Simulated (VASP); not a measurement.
Input of a VASP 6.6.1 run:

Contents of INCAR:

```
SYSTEM = Si
  ALGO = Normal
  EDIFF = 1E-6
  ENCUT = 520
  GGA = CA
  ISIF = 2
  ISMEAR = -1
  LASPH = .TRUE.
  LCHARG = .FALSE.
  LREAL = .FALSE.
  LWAVE = .FALSE.
  NBANDS = 8
  NELM = 100
  PREC = Accurate
  SIGMA = 0.05
```

The input KPOINTS:

```
k-points
0
G
  13 13 13
  0 0 0
```

POSCAR

```
Si
1.0
   -1.6504307409      1.6504307409      1.2819710720
    1.6504307409     -1.6504307409      1.2819710720
    1.6504307409      1.6504307409     -1.2819710720
Si
1
Direct
    0.0000000000      0.0000000000      0.0000000000
```

Potentials or basis: VASP PAW LDA potentials, release 64 (Si).

Run with:

```sh
$ cat potpaw_LDA.64/Si/POTCAR > POTCAR
$ mpirun -np 1 vasp_std > vasp.out
```

What does it give for the pressure?

0.1 GPa.

Predict the band gap on the k mesh.

none (metal or under the smearing width).

Stress tensor (GPa, compression positive):
```
0.09 0.00 0.00
0.00 0.09 0.00
0.00 0.00 0.01
```

Timing: the LDA single point behind this took 9.7 s of wall time on one MPI rank of Intel Xeon 6975P-C (Granite Rapids). The host was shared, so the time is rough.
